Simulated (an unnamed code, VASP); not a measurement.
# CoTe in two plane-wave programs, part 2 of 2

Wanted: the spread between two codes on one cell, functional and k mesh. The cell is taken from a series of VASP runs on this material, whose earlier steps may have relaxed, scaled or displaced it; both programs get it as it stands.

VASP 6.6.1 and the unnamed code.

So far: The starting structure; the unnamed code: relaxation of cell and atoms, LDA.

## Step 3: VASP: relaxation of cell and atoms, LDA

Level of this step: LDA, spin-polarised from an antiferromagnetic start; plane waves and PAW (Te, Co) (VASP).

The same cell, functional (in two slightly different forms), mesh and smearing now go to VASP, with its own data sets and cutoff.

Lines of VASP's logs that name or quote its potential files are left out.

The input, INCAR:

```
SYSTEM = CoTe
PREC = Accurate
ENCUT = 450
EDIFF = 1E-06
NELM = 100
ISMEAR = 0
SIGMA = 0.03
LREAL = .FALSE.
ALGO = Normal
GGA = CA
NBANDS = 23
ISPIN = 2
MAGMOM = 0 0 2 -2
LMAXMIX = 4
LORBIT = 11
LWAVE = .FALSE.
LCHARG = .FALSE.
KPAR = 8
IBRION = 2
NSW = 50
ISIF = 3
EDIFFG = -0.006
```

The input, POSCAR:

```
CoTe
1.0
    3.8073442873      0.0000000000      0.0000000000
   -1.9036721436      3.2972568737      0.0000000000
    0.0000000000      0.0000000000      5.1837461044
Te Co
2 2
Direct
    0.6666666667      0.3333333333      0.7500000000
    0.3333333333      0.6666666667      0.2500000000
    0.0000000000      0.0000000000      0.5000000000
    0.0000000000      0.0000000000      0.0000000000
```

The input, KPOINTS:

```
Automatic mesh
0
Gamma
6 6 4
0 0 0
```

Potentials, in the order of the species: Te and Co (LDA family, release 64).

Command:

```console
$ mpirun -np 8 vasp_std
```

Numbers of over 12 decimals in the logs are rounded to 6 here.

Log:

```text
[banner, memory and clock lines left out]
running    8 mpi-ranks, on    1 nodes
 distrk:  each k-point on    1 cores,    8 groups
 distr:  one band on    1 cores,    1 groups

 POSCAR found type information on POSCAR TeCo
 POSCAR found :  2 types and       4 ions
|                                                                             |
|           W    W    AA    RRRRR   N    N  II  N    N   GGGG   !!!           |
|           W    W   A  A   R    R  NN   N  II  NN   N  G    G  !!!           |
|           W    W  A    A  R    R  N N  N  II  N N  N  G       !!!           |
|           W WW W  AAAAAA  RRRRR   N  N N  II  N  N N  G  GGG   !            |
|           WW  WW  A    A  R   R   N   NN  II  N   NN  G    G                |
|           W    W  A    A  R    R  N    N  II  N    N   GGGG   !!!           |
|                                                                             |
|     For optimal performance we recommend to set                             |
|       NCORE = 2 up to number-of-cores-per-socket                            |
|     NCORE specifies how many cores store one orbital (NPAR=cpu/NCORE).      |
|     This setting can greatly improve the performance of VASP for DFT.       |
|     The default, NCORE=1 might be grossly inefficient on modern             |
|     multi-core architectures or massively parallel machines. Do your        |
|     Unfortunately you need to use the default for GW and RPA                |
|     calculations (for HF NCORE is supported but not extensively tested      |
|     yet).                                                                   |
|                                                                             |

 LDA part: xc-table for (Slater(with rela. corr.)+CA(PZ))
 , standard interpolation
 POSCAR, INCAR and KPOINTS ok, starting setup
 FFT: planning ... GRIDC
 FFT: planning ... GRID_SOFT
 FFT: planning ... GRID
 WAVECAR not read
 entering main loop
       N       E                     dE             d eps       ncg     rms          rms(c)
DAV:   1     0.170157775619E+03    0.17016E+03   -0.11099E+04  1932   0.118E+03
DAV:   2    -0.140749486879E+02   -0.18423E+03   -0.17363E+03  1939   0.271E+02
DAV:   3    -0.247497771694E+02   -0.10675E+02   -0.10261E+02  2466   0.795E+01
DAV:   4    -0.250658107897E+02   -0.31603E+00   -0.31551E+00  2364   0.129E+01
DAV:   5    -0.250772394256E+02   -0.11429E-01   -0.11427E-01  2740   0.244E+00    0.173E+01
DAV:   6    -0.267127951673E+02   -0.16356E+01   -0.14187E+01  2144   0.597E+01    0.139E+01
DAV:   7    -0.246805925098E+02    0.20322E+01   -0.87079E+00  2296   0.528E+01    0.639E+00
DAV:   8    -0.245995455034E+02    0.81047E-01   -0.95151E-01  2797   0.107E+01    0.204E+00
DAV:   9    -0.245870024690E+02    0.12543E-01   -0.86792E-02  2522   0.358E+00    0.890E-01
DAV:  10    -0.245863163020E+02    0.68617E-03   -0.34214E-03  2257   0.515E-01    0.634E-01
DAV:  11    -0.245850721184E+02    0.12442E-02   -0.11488E-03  2852   0.386E-01    0.205E-01
DAV:  12    -0.245850912228E+02   -0.19104E-04   -0.31600E-04  3001   0.170E-01    0.500E-02
DAV:  13    -0.245851023490E+02   -0.11126E-04   -0.34613E-05  2971   0.860E-02    0.356E-02
DAV:  14    -0.245851028364E+02   -0.48744E-06   -0.16571E-05  2610   0.580E-02    0.153E-02
DAV:  15    -0.245851030213E+02   -0.18490E-06   -0.56066E-06  1680   0.312E-02
   1 F= -.24585103E+02 E0= -.24583912E+02  d E =-.245851E+02  mag=    -0.0000
 curvature:   0.00 expect dE= 0.000E+00 dE for cont linesearch  0.000E+00
 trial: gam= 0.00000 g(F)=  0.817E-48 g(S)=  0.741E-07 ort = 0.000E+00 (trialstep = 0.100E+01)
 search vector abs. value=  0.742E-07
 reached required accuracy - stopping structural energy minimisation
```

Parts of OUTCAR (step 3):

```text
ion  position               nearest neighbor table
   1  0.667  0.333  0.750-   3 2.55   4 2.55   3 2.55   4 2.55   3 2.55   4 2.55   2 3.40   2 3.40
                             2 3.40   2 3.40   2 3.40   2 3.40
   2  0.333  0.667  0.250-   3 2.55   4 2.55   3 2.55   4 2.55   3 2.55   4 2.55   1 3.40   1 3.40
                             1 3.40   1 3.40   1 3.40   1 3.40
   3  0.000  0.000  0.500-   1 2.55   2 2.55   2 2.55   1 2.55   1 2.55   2 2.55   4 2.59   4 2.59

  LATTYP: Found a hexagonal cell.
 ALAT       =     3.8073442873
 C/A-ratio  =     1.3615123071

 Subroutine GETGRP returns: Found 24 space group operations
 (whereof 12 operations were pure point group operations)

The static configuration has the point symmetry D_3d.
 The point group associated with its full space group is D_6h.

 Found     21 irreducible k-points:

   k-points           NKPTS =     21   k-points in BZ     NKDIM =     21   number of bands    NBANDS=     23

   dimension x,y,z NGX =    28 NGY =   28 NGZ =   36
   dimension x,y,z NGXF=    56 NGYF=   56 NGZF=   72

   ENCUT  =  450.0 eV  33.07 Ry    5.75 a.u.   6.59  6.59  8.97*2*pi/ulx,y,z

   NELECT =      30.0000    total number of electrons

 k-points in reciprocal lattice and weights: Automatic mesh
   0.00000000  0.00000000  0.00000000       0.007
   0.16666667 -0.00000000  0.00000000       0.042
   0.33333333 -0.00000000  0.00000000       0.042
   0.50000000 -0.00000000  0.00000000       0.021
   0.16666667  0.16666667  0.00000000       0.042
   0.33333333  0.16666667  0.00000000       0.083
   0.33333333  0.33333333  0.00000000       0.014
   0.00000000  0.00000000  0.25000000       0.014
   0.16666667 -0.00000000  0.25000000       0.083
[...]
0.33333333  0.16666667  0.50000000       0.083
   0.33333333  0.33333333  0.50000000       0.014

 average (electrostatic) potential at core
       1 -84.7284       2 -84.7284       3 -76.5380       4 -76.5380

 E-fermi :  11.5310

 spin component 1
 k-point     1 :       0.0000    0.0000    0.0000
  band No.  band energies     occupation
    ...
     10       9.6457      1.00000
     11      10.6401      1.00000
     12      10.6401      1.00000
     13      10.6893      1.00000
     14      10.6893      1.00000
     15      12.0740      0.00000
     16      13.0670      0.00000
     17      13.8105      0.00000
     18      13.8105      0.00000
     19      13.8146      0.00000
    ...

 k-point     2 :       0.1667   -0.0000    0.0000
  band No.  band energies     occupation
    ...
     10       9.7491      1.00000
     11      10.1097      1.00000
     12      10.5577      1.00000
     13      10.6492      1.00000
     14      10.6946      1.00000
     15      11.9117      0.00000
     16      12.5476      0.00000
     17      13.2581      0.00000
     18      13.9039      0.00000
     19      15.2484      0.00000
    ...

 k-point     3 :       0.3333   -0.0000    0.0000
  band No.  band energies     occupation
    ...
     11       9.9706      1.00000
     12      10.1307      1.00000
     13      10.5799      1.00000
     14      10.7143      1.00000
     15      11.1083      1.00000
     16      11.6115      0.00007
     17      12.9703      0.00000
     18      14.3148      0.00000
     19      15.0574      0.00000
     20      16.5974      0.00000
    ...

 k-point     4 :       0.5000   -0.0000    0.0000
  band No.  band energies     occupation
    ...
     12      10.0877      1.00000
     13      10.3162      1.00000
     14      10.5949      1.00000
     15      10.7331      1.00000
     16      11.3278      1.00000
     17      12.8174      0.00000
     18      14.5240      0.00000
     19      15.0969      0.00000
     20      15.8916      0.00000
     21      16.2523      0.00000
    ...

 k-point     5 :       0.1667    0.1667    0.0000
  band No.  band energies     occupation
    ...
     10       9.9307      1.00000
     11       9.9352      1.00000
     12      10.3776      1.00000
     13      10.6117      1.00000
     14      10.6955      1.00000
     15      11.5436      0.27563
     16      12.6584      0.00000
     17      12.6674      0.00000
     18      12.9101      0.00000
     19      15.7069      0.00000
    ...

 k-point     6 :       0.3333    0.1667    0.0000
  band No.  band energies     occupation
    ...
     11      10.0252      1.00000
     12      10.1729      1.00000
     13      10.5427      1.00000
     14      10.6649      1.00000
     15      10.7066      1.00000
     16      11.6981      0.00000
     17      12.2468      0.00000
     18      12.8406      0.00000
     19      14.8478      0.00000
     20      16.1541      0.00000
    ...

  Total        0.0016984      0.0016984     -0.0006131      0.0000000      0.0000000      0.0000000
  in kB        0.0418152      0.0418152     -0.0150950      0.0000000      0.0000000      0.0000000
  external PRESSURE =       0.0228451 kB  Pullay stress =       0.0000000 kB

  energy-cutoff  :      450.00
  volume of cell :       65.08
      direct lattice vectors                 reciprocal lattice vectors
     3.807344287  0.000000000  0.000000000     0.262650269  0.151641203  0.000000000
    -1.903672144  3.297256874  0.000000000     0.000000000  0.303282407  0.000000000
     0.000000000  0.000000000  5.183746104     0.000000000  0.000000000  0.192910683

 POSITION                                       TOTAL-FORCE (eV/Angst)
 -----------------------------------------------------------------------------------
      1.90367      1.09909      3.88781        -0.000000     -0.000000      0.000000
     -0.00000      2.19817      1.29594        -0.000000      0.000000      0.000000
      0.00000      0.00000      2.59187         0.000000      0.000000      0.000000
      0.00000      0.00000      0.00000         0.000000      0.000000      0.000000
 -----------------------------------------------------------------------------------
    total drift:                                0.000000     -0.000000      0.000000

  FREE ENERGIE OF THE ION-ELECTRON SYSTEM (eV)
  ---------------------------------------------------
  free  energy   TOTEN  =       -24.5851030213 eV

  energy  without entropy=      -24.5827202311  energy(sigma->0) =      -24.58391163

 reached required accuracy - stopping structural energy minimisation

 total charge
# of ion       s       p       d       tot
------------------------------------------
    1        1.353   1.955   0.142   3.450
    2        1.353   1.955   0.142   3.450
    3        0.411   0.480   7.589   8.480
    4        0.411   0.480   7.589   8.480
--------------------------------------------------
tot          3.528   4.870  15.462  23.860

 magnetization (x)
# of ion       s       p       d       tot
------------------------------------------
    1        0.000   0.000   0.000   0.000
    2        0.000   0.000   0.000   0.000
    3        0.000   0.000  -0.001  -0.001
    4       -0.000  -0.000   0.001   0.001
--------------------------------------------------
tot          0.000   0.000   0.000   0.000

[... 1 further part left out ...]
```

The moments of VASP's start collapse, so its state is non-magnetic. The run keeps the 24 symmetry operations of its start, so it cannot find a distortion of lower symmetry.

## Step 4: Differences

Known differences besides the potentials themselves: the two LDA forms differ slightly; both relaxations stop at a tolerance, which leaves soft axes loose, and VASP keeps its plane-wave basis; the data sets hold 66 valence electrons in the unnamed code (default PAW (the set named soft_2) files) and 30 in VASP; the cutoff is 420 eV in the unnamed code and 450 eV in VASP; VASP's log shows a relativistic correction to its local exchange, the unnamed code's none; the unnamed code adds a Pulay correction to the stress that steers its cell, VASP none; site moments are counted in spheres of each program's own size. Total energies have different zeros and are not compared.

Compared:

```tsv
quantity	unnamed code	VASP	difference
volume (Å³)	65.06	65.08	-0.03 %
edge a after relaxation, in the typed setting (Å)	3.808	3.807	+0.02 %
edge c after relaxation, in the typed setting (Å)	5.180	5.184	-0.07 %
total moment (μB)	0.13	0.00	+0.13
moment on Co3 (μB)	0.06	0.00	+0.06
moment on Co4 (μB)	0.06	0.00	+0.06
```

The walks stopped with 0.00 GPa left in the unnamed code and 0.00 GPa in VASP; each walk ends within a tolerance, so the volume difference is uncertain by about these residues over the bulk modulus, most in soft cells.

## Step 5: Summary of results

| Item | Value |
| --- | --- |
| difference in edge c after relaxation, in the typed setting (relaxation of cell and atoms, LDA) | -0.073 % |

What this shows: The difference in edge c after relaxation, in the typed setting is -0.073 % (relaxation of cell and atoms, LDA), within the 1.2 % picked in this series as the mark of a large difference, as far as the stopping tolerances let one tell. Such differences can come from data sets, numerical settings and the points named under the comparisons, not from the functional's error against experiment.

[Lines on the potential files, build, host, timing and source positions are cut from VASP's logs without a mark.]

[Logs are printed without paths, hosts, clocks, repeated set-up lines and the standing remarks that a program may print on its own settings, such as how far it seeks lower states.]

[Hosts, paths, dates, database ids (printed as entryN), source tags and the programs' standing remarks are cut or masked in the printed files.]
